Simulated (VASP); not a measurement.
# What goes wrong when PIr2 is relaxed with a bad input, part 2 of 2

Some relaxations of PIr2 get a fault in the input on purpose. Which of them show, and how? The starting structure is a measured crystal structure from the Crystallography Open Database.

VASP 6.6.1.

Results so far: reference 14.17 Å³ an atom; a smearing far too wide 14.81 Å³ an atom.

The database entry behind the starting cell differs from later determinations by our own check (0.1 to 0.3 % short, probably kX units), so it need not match the best structure at ambient conditions.

## Step 6: Relaxation with too few electronic steps

Level of this step: PBEsol; plane waves and PAW (Ir, P) (VASP).

A slip made on purpose: too few electronic steps. Against step 2 the input has NELM = 4 (also changed: NSW).

INCAR reads:

```
SYSTEM = PIr2
PREC = Accurate
ENCUT = 450
EDIFF = 1E-06
NELM = 4
ISMEAR = 1
SIGMA = 0.1
LREAL = .FALSE.
ALGO = Normal
GGA = PS
NBANDS = 17
LORBIT = 11
LWAVE = .FALSE.
LCHARG = .FALSE.
KPAR = 2
IBRION = 2
NSW = 30
ISIF = 3
EDIFFG = -0.01
```

POSCAR reads:

```
PIr2
1.0
    0.0000000000      2.7675000000      2.7675000000
    2.7675000000      0.0000000000      2.7675000000
    2.7675000000      2.7675000000      0.0000000000
Ir P
2 1
Direct
    0.7500000000      0.7500000000      0.7500000000
    0.2500000000      0.2500000000      0.2500000000
    0.0000000000      0.0000000000      0.0000000000
```

KPOINTS reads:

```
Automatic mesh
0
Gamma
8 8 8
0 0 0
```

Potentials, in the order of the species: Ir and P (PBE family, release 64).

Started as:

```bash
$ mpirun -np 2 vasp_std
```

The log of the run:

```text
[... set-up lines as in an earlier step ...]
 entering main loop
       N       E                     dE             d eps       ncg     rms          rms(c)
[... 4 cycles as in an earlier step ...]
 -----------------------------------------------------------------------------
|                                                                             |
|           W    W    AA    RRRRR   N    N  II  N    N   GGGG   !!!           |
|           W    W   A  A   R    R  NN   N  II  NN   N  G    G  !!!           |
|           W    W  A    A  R    R  N N  N  II  N N  N  G       !!!           |
|           W WW W  AAAAAA  RRRRR   N  N N  II  N  N N  G  GGG   !            |
|           WW  WW  A    A  R   R   N   NN  II  N   NN  G    G                |
|           W    W  A    A  R    R  N    N  II  N    N   GGGG   !!!           |
|                                                                             |
|     The electronic self-consistency was not achieved in the given           |
|     number of steps (NELM). The forces and other quantities evaluated       |
[...]
3 F= -.26987315E+02 E0= -.26987589E+02  d E =0.869390E+00
   4 F= -.26638978E+02 E0= -.26639524E+02  d E =0.121773E+01
   5 F= -.26668839E+02 E0= -.26669442E+02  d E =0.118787E+01
   6 F= -.26695154E+02 E0= -.26695799E+02  d E =0.116155E+01
   7 F= -.26702372E+02 E0= -.26703019E+02  d E =0.115433E+01
   8 F= -.26704544E+02 E0= -.26705190E+02  d E =0.115216E+01
   9 F= -.26705277E+02 E0= -.26705921E+02  d E =0.115143E+01
  10 F= -.26705555E+02 E0= -.26706199E+02  d E =0.115115E+01
  11 F= -.26705672E+02 E0= -.26706316E+02  d E =0.115103E+01
  12 F= -.26705726E+02 E0= -.26706369E+02  d E =0.115098E+01
  13 F= -.26705751E+02 E0= -.26706395E+02  d E =0.115095E+01
  14 F= -.26705763E+02 E0= -.26706407E+02  d E =0.115094E+01
  15 F= -.26705769E+02 E0= -.26706413E+02  d E =0.115094E+01
  16 F= -.26705772E+02 E0= -.26706416E+02  d E =0.115093E+01
  17 F= -.26705773E+02 E0= -.26706417E+02  d E =0.115093E+01
  18 F= -.26705774E+02 E0= -.26706418E+02  d E =0.115093E+01
  19 F= -.26705774E+02 E0= -.26706418E+02  d E =0.115093E+01
  20 F= -.26704618E+02 E0= -.26705252E+02  d E =0.115611E-02
  21 F= -.26706088E+02 E0= -.26706731E+02  d E =-.313536E-03
  22 F= -.26706087E+02 E0= -.26706729E+02  d E =-.313043E-03
[...]
reached required accuracy - stopping structural energy minimisation
```

Run time: 41 s. Hardware: 2 MPI ranks of AMD EPYC 9R14 (Zen 4), shared host; peak memory 0.3 GiB; 81 s of CPU time.

Parts of OUTCAR (step 6):

```text
  Total        0.0226122      0.0226122      0.0226122     -0.0000000     -0.0000000      0.0000000
  in kB        0.8524401      0.8524401      0.8524401     -0.0000000     -0.0000000      0.0000000
  external PRESSURE =       0.8524401 kB  Pullay stress =       0.0000000 kB

 POSITION                                       TOTAL-FORCE (eV/Angst)
 -----------------------------------------------------------------------------------
      4.15475      4.15475      4.15475        -0.000000      0.000000      0.000000
      1.38492      1.38492      1.38492         0.000000     -0.000000     -0.000000
      0.00000      0.00000      0.00000         0.000000     -0.000000      0.000000
 -----------------------------------------------------------------------------------
    total drift:                                0.000000      0.000000     -0.000000

  FREE ENERGIE OF THE ION-ELECTRON SYSTEM (eV)
  ---------------------------------------------------
  free  energy   TOTEN  =       -26.7060874694 eV

  energy  without entropy=      -26.7080134351  energy(sigma->0) =      -26.70672946

[... 2 parts as in an earlier step ...]

[... 2 further parts left out ...]
[key lines of the parts left out:]
E-fermi :   9.7632
```

Logs of long relaxations may skip ionic steps without a mark.

With too few electronic steps the cell ends at 14.167 Å³ an atom, -0.03 % from the reference.

## Step 7: All runs side by side

```
                                          run            ended  volume (Å³/atom)  change (%)  bulk modulus (GPa)  pressure left (GPa)  core minutes
                                    reference        converged            14.171           -               306.8                 0.01         0.467
                      a smearing far too wide        converged            14.809        4.51               228.9                -0.02          0.64
a functional's name that the tag doesn't take  stopped by VASP                 -           -                   -                    -          0.06
                         a cutoff far too low  stopped by VASP                 -           -                   -                    -         0.113
                     too few electronic steps        converged            14.167       -0.03                   -                 0.09          1.37
```

Core minutes are wall time times ranks, summed over the relaxations behind a row (those for a bulk modulus apart), on shared hosts.

## Step 8: Outcome

- volume of the reference: 14.17 Å³/atom
- volume against the reference, a smearing far too wide: +4.51 %
- volume against the reference, too few electronic steps: -0.03 %
- run with a functional's name that the tag doesn't take: stopped by VASP
- run with a cutoff far too low: stopped by VASP

**Reading.** VASP stopped by itself in the runs with a functional's name that the tag doesn't take and a cutoff far too low. Finished, but with signs in the output that stand out against the reference: a smearing far too wide, with the volume changed by +4.5 % (signs: 12.1 GPa at the first ionic step (reference: 0.9 GPa) and a large entropy term in the energy); too few electronic steps, with the volume changed by less than 0.1 % (signs: warnings that the electronic loop ran out of cycles, -61.9 GPa at the first ionic step (reference: 0.9 GPa) and an energy that rises by up to 26.8 eV an atom on the way). Further runs on this material are not shown.

[Lines on the potential files, build, host, timing and source positions are cut from VASP's logs without a mark.]

[Logs are printed without paths, hosts, clocks, repeated set-up lines and the standing remarks that a program may print on its own settings, such as how far it seeks lower states.]

[Hosts, paths, dates, database ids (printed as entryN), source tags and the programs' standing remarks are cut or masked in the printed files.]
